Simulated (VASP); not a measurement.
# BaScO3 (Pm-3m) in VASP: notebook

Runs on BaScO3. Level: PBEsol. Tasks: single point.

Program: VASP 6.6.1. These are calculated values, not measurements. Logs are shortened: lines on timing, memory, paths and dates and some standing lists are left out, and cuts for length are marked.

## (1) The cell of the first run

The structure is cubic, space group Pm-3m (No. 221). The conventional cell has a = 4.051 Å, b = 4.051 Å, c = 4.051 Å, α = 90.00°, β = 90.00°, γ = 90.00°. Within 3.8 Å of Ba (site symmetry m-3m) lie 12 O at 2.86 Å and 8 Sc at 3.51 Å. Sc (site symmetry m-3m) has 6 O at 2.03 Å within 2.7 Å. O (site symmetry 4/mmm) has 2 Sc at 2.03 Å within 2.7 Å.

## (2) Single point, PBEsol

Contents of INCAR:

```
ALGO = Normal ; EDIFF = 1E-6
ENCUT = 520 ; GGA = PS
ISIF = 2 ; ISMEAR = -1
LASPH = True ; LCHARG = False
LREAL = False ; LWAVE = False
NBANDS = 28 ; NELM = 60
PREC = Accurate ; SIGMA = 0.1
```

Contents of KPOINTS:

```
k-points
0
Gamma
  6 6 6
```

Contents of POSCAR:

```
BaScO3
1.0
    4.0507144104      0.0000000000      0.0000000000
    0.0000000000      4.0507144104      0.0000000000
    0.0000000000      0.0000000000      4.0507144104
Ba Sc O
1 1 3
Direct
    0.0000000000      0.0000000000      0.0000000000
    0.5000000000      0.5000000000      0.5000000000
    0.5000000000      0.5000000000      0.0000000000
    0.5000000000      0.0000000000      0.5000000000
    0.0000000000      0.5000000000      0.5000000000
```

Potentials or basis: VASP PAW PBE potentials, release 64 (Ba_sv, Sc_sv, O).

Launch:

```bash
cat potpaw_PBE.64/Ba_sv/POTCAR potpaw_PBE.64/Sc_sv/POTCAR potpaw_PBE.64/O/POTCAR > POTCAR
mpirun -np 1 vasp_std > vasp.out
```

OUTCAR:

```text
EDIFF = 1E-6
   ENCUT = 520
   GGA = PS
   ISIF = 2
   ISMEAR = -1
   LASPH = True
   LREAL = False
   NELM = 60
   PREC = Accurate

 ion  position               nearest neighbor table
   1  0.000  0.000  0.000-   3 2.86   4 2.86   5 2.86   4 2.86   5 2.86   3 2.86   5 2.86   5 2.86
                             3 2.86   4 2.86   4 2.86   3 2.86   2 3.51   2 3.51   2 3.51   2 3.51
   2  0.500  0.500  0.500-   3 2.03   4 2.03   5 2.03   3 2.03   4 2.03   5 2.03   1 3.51   1 3.51
                             1 3.51   1 3.51   1 3.51   1 3.51   1 3.51   1 3.51
   3  0.500  0.500  0.000-   2 2.03   2 2.03   1 2.86   1 2.86   1 2.86   1 2.86
   4  0.500  0.000  0.500-   2 2.03   2 2.03   1 2.86   1 2.86   1 2.86   1 2.86
   5  0.000  0.500  0.500-   2 2.03   2 2.03   1 2.86   1 2.86   1 2.86   1 2.86

  LATTYP: Found a simple cubic cell.
 ALAT       =     4.0507144104

  Lattice vectors:

 A1 = (   4.0507144104,   0.0000000000,   0.0000000000)
 A2 = (   0.0000000000,   4.0507144104,   0.0000000000)
 A3 = (   0.0000000000,   0.0000000000,   4.0507144104)

Analysis of symmetry for initial positions (statically):
=====================================================================
 Subroutine PRICEL returns:
 Original cell was already a primitive cell.

 Routine SETGRP: Setting up the symmetry group for a
 simple cubic supercell.

 Subroutine GETGRP returns: Found 48 space group operations
 (whereof 48 operations were pure point group operations)
 out of a pool of 48 trial point group operations.

The static configuration has the point symmetry O_h .

Analysis of symmetry for dynamics (positions and initial velocities):
=====================================================================
 Subroutine PRICEL returns:
 Original cell was already a primitive cell.

 Routine SETGRP: Setting up the symmetry group for a
 simple cubic supercell.

 Subroutine GETGRP returns: Found 48 space group operations
 (whereof 48 operations were pure point group operations)
 out of a pool of 48 trial point group operations.

The dynamic configuration has the point symmetry O_h .

 Subroutine INISYM returns: Found 48 space group operations
 (whereof 48 operations are pure point group operations),
 and found     1 'primitive' translations

----------------------------------------------------------------------------------------

                                     Primitive cell

  volume of cell :      66.4653

  direct lattice vectors                    reciprocal lattice vectors
     4.050714410  0.000000000  0.000000000     0.246870033  0.000000000  0.000000000
     0.000000000  4.050714410  0.000000000     0.000000000  0.246870033  0.000000000
     0.000000000  0.000000000  4.050714410     0.000000000  0.000000000  0.246870033

  length of vectors
     4.050714410  4.050714410  4.050714410     0.246870033  0.246870033  0.246870033

  position of ions in fractional coordinates (direct lattice)
     0.000000000  0.000000000  0.000000000
     0.500000000  0.500000000  0.500000000
     0.500000000  0.500000000  0.000000000
     0.500000000  0.000000000  0.500000000
     0.000000000  0.500000000  0.500000000

  ion indices of the primitive-cell ions
   primitive index   ion index
                 1           1
                 2           2
                 3           3
                 4           4
                 5           5

----------------------------------------------------------------------------------------

 KPOINTS: k-points

Automatic generation of k-mesh.
 Grid dimensions read from file:
 generate k-points for:    6    6    6

 Generating k-lattice:

  Cartesian coordinates                     Fractional coordinates (reciprocal lattice)
     0.041145005  0.000000000  0.000000000     0.166666667  0.000000000  0.000000000
     0.000000000  0.041145005  0.000000000     0.000000000  0.166666667  0.000000000
     0.000000000  0.000000000  0.041145005     0.000000000  0.000000000  0.166666667

  Length of vectors
     0.041145005  0.041145005  0.041145005

  Shift w.r.t. Gamma in fractional coordinates (k-lattice)
     0.000000000  0.000000000  0.000000000

 Subroutine IBZKPT returns following result:
 ===========================================

 Found     20 irreducible k-points:

 Following reciprocal coordinates:
            Coordinates               Weight
  0.000000  0.000000  0.000000      1.000000
  0.166667  0.000000  0.000000      6.000000
  0.333333  0.000000  0.000000      6.000000
  0.500000  0.000000  0.000000      3.000000
  0.166667  0.166667  0.000000     12.000000
  0.333333  0.166667  0.000000     24.000000
[... 12 lines left out ...]
  0.500000  0.500000  0.333333      6.000000
  0.500000  0.500000  0.500000      1.000000
   k-points           NKPTS =     20   k-points in BZ     NKDIM =     20   number of bands    NBANDS=     28
   number of dos      NEDOS =    301   number of ions     NIONS =      5
   total plane-waves  NPLWV =  27000
   dimension x,y,z NGX =    30 NGY =   30 NGZ =   30
   dimension x,y,z NGXF=    60 NGYF=   60 NGZF=   60
   ions per type =               1   1   3
   NGX,Y,Z   is equivalent  to a cutoff of  12.31, 12.31, 12.31 a.u.
   NGXF,Y,Z  is equivalent  to a cutoff of  24.62, 24.62, 24.62 a.u.
 SYSTEM =  unknown system
   PREC   = accura    normal or accurate (medium, high low for compatibility)
   ISTART =      0    job   : 0-new  1-cont  2-samecut
   ICHARG =      2    charge: 1-file 2-atom 10-const
   ISPIN  =      1    spin polarized calculation?
   LNONCOLLINEAR =      F non collinear calculations
   LSORBIT =      F    spin-orbit coupling
   LASPH  =      T    aspherical Exc in radial PAW
   ENCUT  =  520.0 eV  38.22 Ry    6.18 a.u.   7.53  7.53  7.53*2*pi/ulx,y,z
   NELM   =     60;   NELMIN=  2; NELMDL= -5     # of ELM steps
   EDIFF  = 0.1E-05   stopping-criterion for ELM
   LREAL  =      F    real-space projection
   EDIFFG = 0.1E-04   stopping-criterion for IOM
   NSW    =      0    number of steps for IOM
   IBRION =     -1    ionic relax: 0-MD 1-quasi-New 2-CG
   NFREE  =      0    steps in history (QN), initial steepest desc. (CG)
   ISIF   =      2    stress and relaxation
   ISYM   =      2    0-nonsym 1-usesym 2-fastsym
   POTIM  = 0.5000    time-step for ionic-motion
   TEBEG  =    0.0;   TEEND  =   0.0 temperature during run
   PSTRESS=    0.0 pullay stress
   NELECT =      39.0000    total number of electrons
   NUPDOWN=      -1.0000    fix difference up-down
   EMIN   =  10.00;   EMAX   =-10.00  energy-range for DOS
   EFERMI =   0.00;   METHOD = LEGACY
   ISMEAR =    -1;   SIGMA  =   0.10  broadening in eV -4-tet -1-fermi 0-gaus
   EFERMI_NEDOS =   21; number of points for ismear=-14 and -15
   IALGO  =     38    algorithm
   IMIX   =      4    mixing-type and parameters
     AMIX     =   0.40;   BMIX     =  1.00
     AMIX_MAG =   1.60;   BMIX_MAG =  1.00
  volume/ion in A,a.u.               =      13.29        89.71
  Fermi-wavevector in a.u.,A,eV,Ry     =   1.370560  2.589983 25.557658  1.878435
  Thomas-Fermi vector in A             =   2.496335
   LORBIT       =      0    0 simple, 1 ext, 2 COOP (PROOUT), +10 PAW based schemes
   GGA     = PS    functional components
   LHFCALC =     F    Hartree Fock is set to
   AEXX    =    0.0000 exact exchange contribution
   IVDW    =     0    specifies the selected vdW correction
   LEPSILON=     F    determine dielectric tensor
   LRPA    =     F    only Hartree local field effects (RPA)
 non-spin polarized calculation
  energy-cutoff  :      520.00
  volume of cell :       66.47
 maximum number of plane-waves:      1811
   NGX = 15   NGY = 15   NGZ = 15

 number of electron      38.9999979 magnetization

 Free energy of the ion-electron system (eV)
  ---------------------------------------------------
  ext. energy  EPLUGINS =         0.00000000
  ---------------------------------------------------
  free energy    TOTEN  =       -38.45587012 eV

  energy without entropy =      -38.30567815  energy(sigma->0) =      -38.38077414

 E-fermi :   2.2246     XC(G=0): -11.2911

 val. band max:        2.2210021133   @ k =   0.5000   0.3333   0.1667
 cond. band min:       2.2258756439   @ k =   0.5000   0.3333   0.0000
 fundamental gap:      0.0048735306
 Fermi energy:         2.2246280008

 k-point     1 :       0.0000    0.0000    0.0000
  band No.  band energies     occupation
      1     -43.5249      2.00000
      2     -22.4427      2.00000
      3     -22.4427      2.00000
      4     -22.4427      2.00000
      5     -22.3846      2.00000
      6     -13.9971      2.00000
[... 20 lines left out ...]
     27      10.1384      0.00000
     28      10.1384      0.00000

 k-point     2 :       0.1667    0.0000    0.0000
  band No.  band energies     occupation
      1     -43.5240      2.00000
      2     -22.5814      2.00000
      3     -22.4410      2.00000
      4     -22.4410      2.00000
      5     -22.2770      2.00000
      6     -14.0113      2.00000
[... 20 lines left out ...]
     27      10.1410      0.00000
     28      10.7515      0.00000

 k-point     3 :       0.3333    0.0000    0.0000
  band No.  band energies     occupation
      1     -43.5222      2.00000
      2     -22.7327      2.00000
      3     -22.4377      2.00000
      4     -22.4377      2.00000
      5     -22.1834      2.00000
      6     -14.1446      2.00000
[... 20 lines left out ...]
     27      10.7421      0.00000
     28      11.1900      0.00000

 k-point     4 :       0.5000    0.0000    0.0000
  band No.  band energies     occupation
      1     -43.5213      2.00000
      2     -22.7957      2.00000
      3     -22.4361      2.00000
      4     -22.4361      2.00000
      5     -22.1469      2.00000
      6     -14.2281      2.00000
[... 454 lines left out ...]
     27      11.3730      0.00000
     28      12.2155      0.00000

 k-point    19 :       0.5000    0.5000    0.3333
  band No.  band energies     occupation
      1     -43.5150      2.00000
      2     -22.6535      2.00000
      3     -22.6535      2.00000
      4     -22.5978      2.00000
      5     -22.1789      2.00000
      6     -13.0726      2.00000
[... 20 lines left out ...]
     27      11.6979      0.00000
     28      12.6188      0.00000

 k-point    20 :       0.5000    0.5000    0.5000
  band No.  band energies     occupation
      1     -43.5141      2.00000
      2     -22.6509      2.00000
      3     -22.6509      2.00000
      4     -22.6509      2.00000
      5     -22.1642      2.00000
      6     -12.8449      2.00000
[... 20 lines left out ...]
     27      12.4738      0.00000
     28      12.4738      0.00000

------------------------ aborting loop because EDIFF is reached ----------------------------------------

  FORCE on cell =-STRESS in cart. coord.  units (eV):
  Direction    XX          YY          ZZ          XY          YZ          ZX
  --------------------------------------------------------------------------------------
  -------------------------------------------------------------------------------------
  Total        4.9615509      4.9615509      4.9615509      0.0000000     -0.0000000      0.0000000
  in kB      119.6005439    119.6005439    119.6005439      0.0000000     -0.0000000      0.0000000
  external PRESSURE =     119.6005439 kB  Pullay stress =       0.0000000 kB

 VOLUME and BASIS-vectors are now :
 -----------------------------------------------------------------------------
  energy-cutoff  :      520.00
  volume of cell :       66.47
      direct lattice vectors                 reciprocal lattice vectors
     4.050714410  0.000000000  0.000000000     0.246870033  0.000000000  0.000000000
     0.000000000  4.050714410  0.000000000     0.000000000  0.246870033  0.000000000
     0.000000000  0.000000000  4.050714410     0.000000000  0.000000000  0.246870033

 POSITION                                       TOTAL-FORCE (eV/Angst)
 -----------------------------------------------------------------------------------
      0.00000      0.00000      0.00000         0.000000      0.000000      0.000000
      2.02536      2.02536      2.02536         0.000000      0.000000      0.000000
      2.02536      2.02536      0.00000         0.000000      0.000000      0.000000
      2.02536      0.00000      2.02536         0.000000      0.000000      0.000000
      0.00000      2.02536      2.02536         0.000000      0.000000      0.000000
 -----------------------------------------------------------------------------------
    total drift:                                0.000000      0.000000     -0.000000

  FREE ENERGIE OF THE ION-ELECTRON SYSTEM (eV)
  ---------------------------------------------------
  free  energy   TOTEN  =       -38.4558701225 eV

  energy  without entropy=      -38.3056781509  energy(sigma->0) =      -38.38077414
```

Run time: 66 s. Hardware: 1 thread of Intel Xeon 8259CL, shared host; peak memory 0.19 GiB.

What came out:

```
Free energy            : -38.4559 eV
Pressure               : 12.0 GPa
Band gap on the k mesh : zero (an odd number of electrons rules out a gap without spin polarisation)
```

Levels at points of the mesh, in eV from the Fermi level:
| k point | band 17 | band 18 | band 19 | band 20 | band 21 | band 22 | band 23 | band 24 |
| --- | --- | --- | --- | --- | --- | --- | --- | --- |
| (0.00, 0.00, 0.00) | -0.80 | 0.28 | 0.28 | 0.28 | 4.59 | 4.59 | 4.59 | 5.09 |
| (0.50, 0.00, 0.00) | -1.25 | -1.25 | -0.09 | -0.09 | 5.12 | 6.72 | 6.72 | 7.08 |
| (0.50, 0.50, 0.00) | -0.64 | -0.60 | -0.60 | 0.15 | 6.68 | 6.68 | 7.20 | 7.53 |
| (0.50, 0.50, 0.50) | -1.86 | 0.24 | 0.24 | 0.24 | 6.85 | 6.85 | 6.85 | 7.66 |

Caveat: the cell stands under pressure; the PAW data sets were made with another functional, which shifts forces and pressure a little; spin-orbit coupling is left out, which moves the levels of the heavy elements; an odd number of electrons without spin polarisation forces a metal; a magnetic or distorted state may lie lower.

## (3) Single point, PBEsol

This run uses another cell than the first one, of 13.72 Å³/atom.

Contents of INCAR:

```
SYSTEM = BaScO3
PREC     = Accurate       ! precision mode
ENCUT    = 520            ! plane-wave cutoff, eV
EDIFF    = 1E-6           ! SCF threshold, eV
ISMEAR   = -1             ! smearing method
SIGMA    = 0.1            ! smearing width, eV
LREAL    = .False.        ! projectors in reciprocal space
LASPH    = .True.         ! aspherical terms in the spheres
NELM     = 100            ! most SCF steps
ALGO     = Normal         ! electronic algorithm
ISIF     = 2              ! what is computed and relaxed
LWAVE    = .False.        ! write WAVECAR
LCHARG   = .False.        ! write CHGCAR
GGA      = PS             ! functional
NBANDS   = 28             ! bands
```

Contents of KPOINTS:

```
regular mesh
0
Gamma
  6 6 6
  0 0 0
```

Changes to POSCAR since step 2:

```diff
@@ -2,5 +2,5 @@
 1.0
-    4.0507144104      0.0000000000      0.0000000000
-    0.0000000000      4.0507144104      0.0000000000
-    0.0000000000      0.0000000000      4.0507144104
+    4.0938927036      0.0000000000      0.0000000000
+    0.0000000000      4.0938927036      0.0000000000
+    0.0000000000      0.0000000000      4.0938927036
 Ba Sc O
```

Potentials or basis: VASP PAW PBE potentials, release 64 (Ba_sv, Sc_sv, O).

Launch:

```bash
cat potpaw_PBE.64/Ba_sv/POTCAR potpaw_PBE.64/Sc_sv/POTCAR potpaw_PBE.64/O/POTCAR > POTCAR
mpirun -np 1 vasp_std > vasp.out
```

Wall time 84 s (1 thread of Intel Xeon 8259CL, shared host); peak memory 0.19 GiB.

Results (log left out):

* Free energy: -38.5826 eV
* Pressure: 6.7 GPa
* Band gap on the k mesh: zero (an odd number of electrons rules out a gap without spin polarisation)

Levels at points of the mesh, in eV from the Fermi level:
```
           k point  band 15  band 16  band 17  band 18  band 19  band 20  band 21  band 22  band 23  band 24
(0.00, 0.00, 0.00)    -0.75    -0.75    -0.75     0.25     0.25     0.25     4.54     4.54     4.54     5.05
(0.50, 0.00, 0.00)    -1.59    -1.52    -1.21    -1.21    -0.11    -0.11     5.03     6.54     6.54     6.95
(0.50, 0.50, 0.00)    -1.99    -1.99    -0.68    -0.61    -0.61     0.16     6.50     6.50     7.04     7.32
(0.50, 0.50, 0.50)    -1.86    -1.86    -1.86     0.24     0.24     0.24     6.71     6.71     6.71     7.44
```

Caveat: the cell stands under pressure; the PAW data sets were made with another functional, which shifts forces and pressure a little; spin-orbit coupling is left out, which moves the levels of the heavy elements; an odd number of electrons without spin polarisation forces a metal; a magnetic or distorted state may lie lower.

(Part 1 of 2 ends here.)
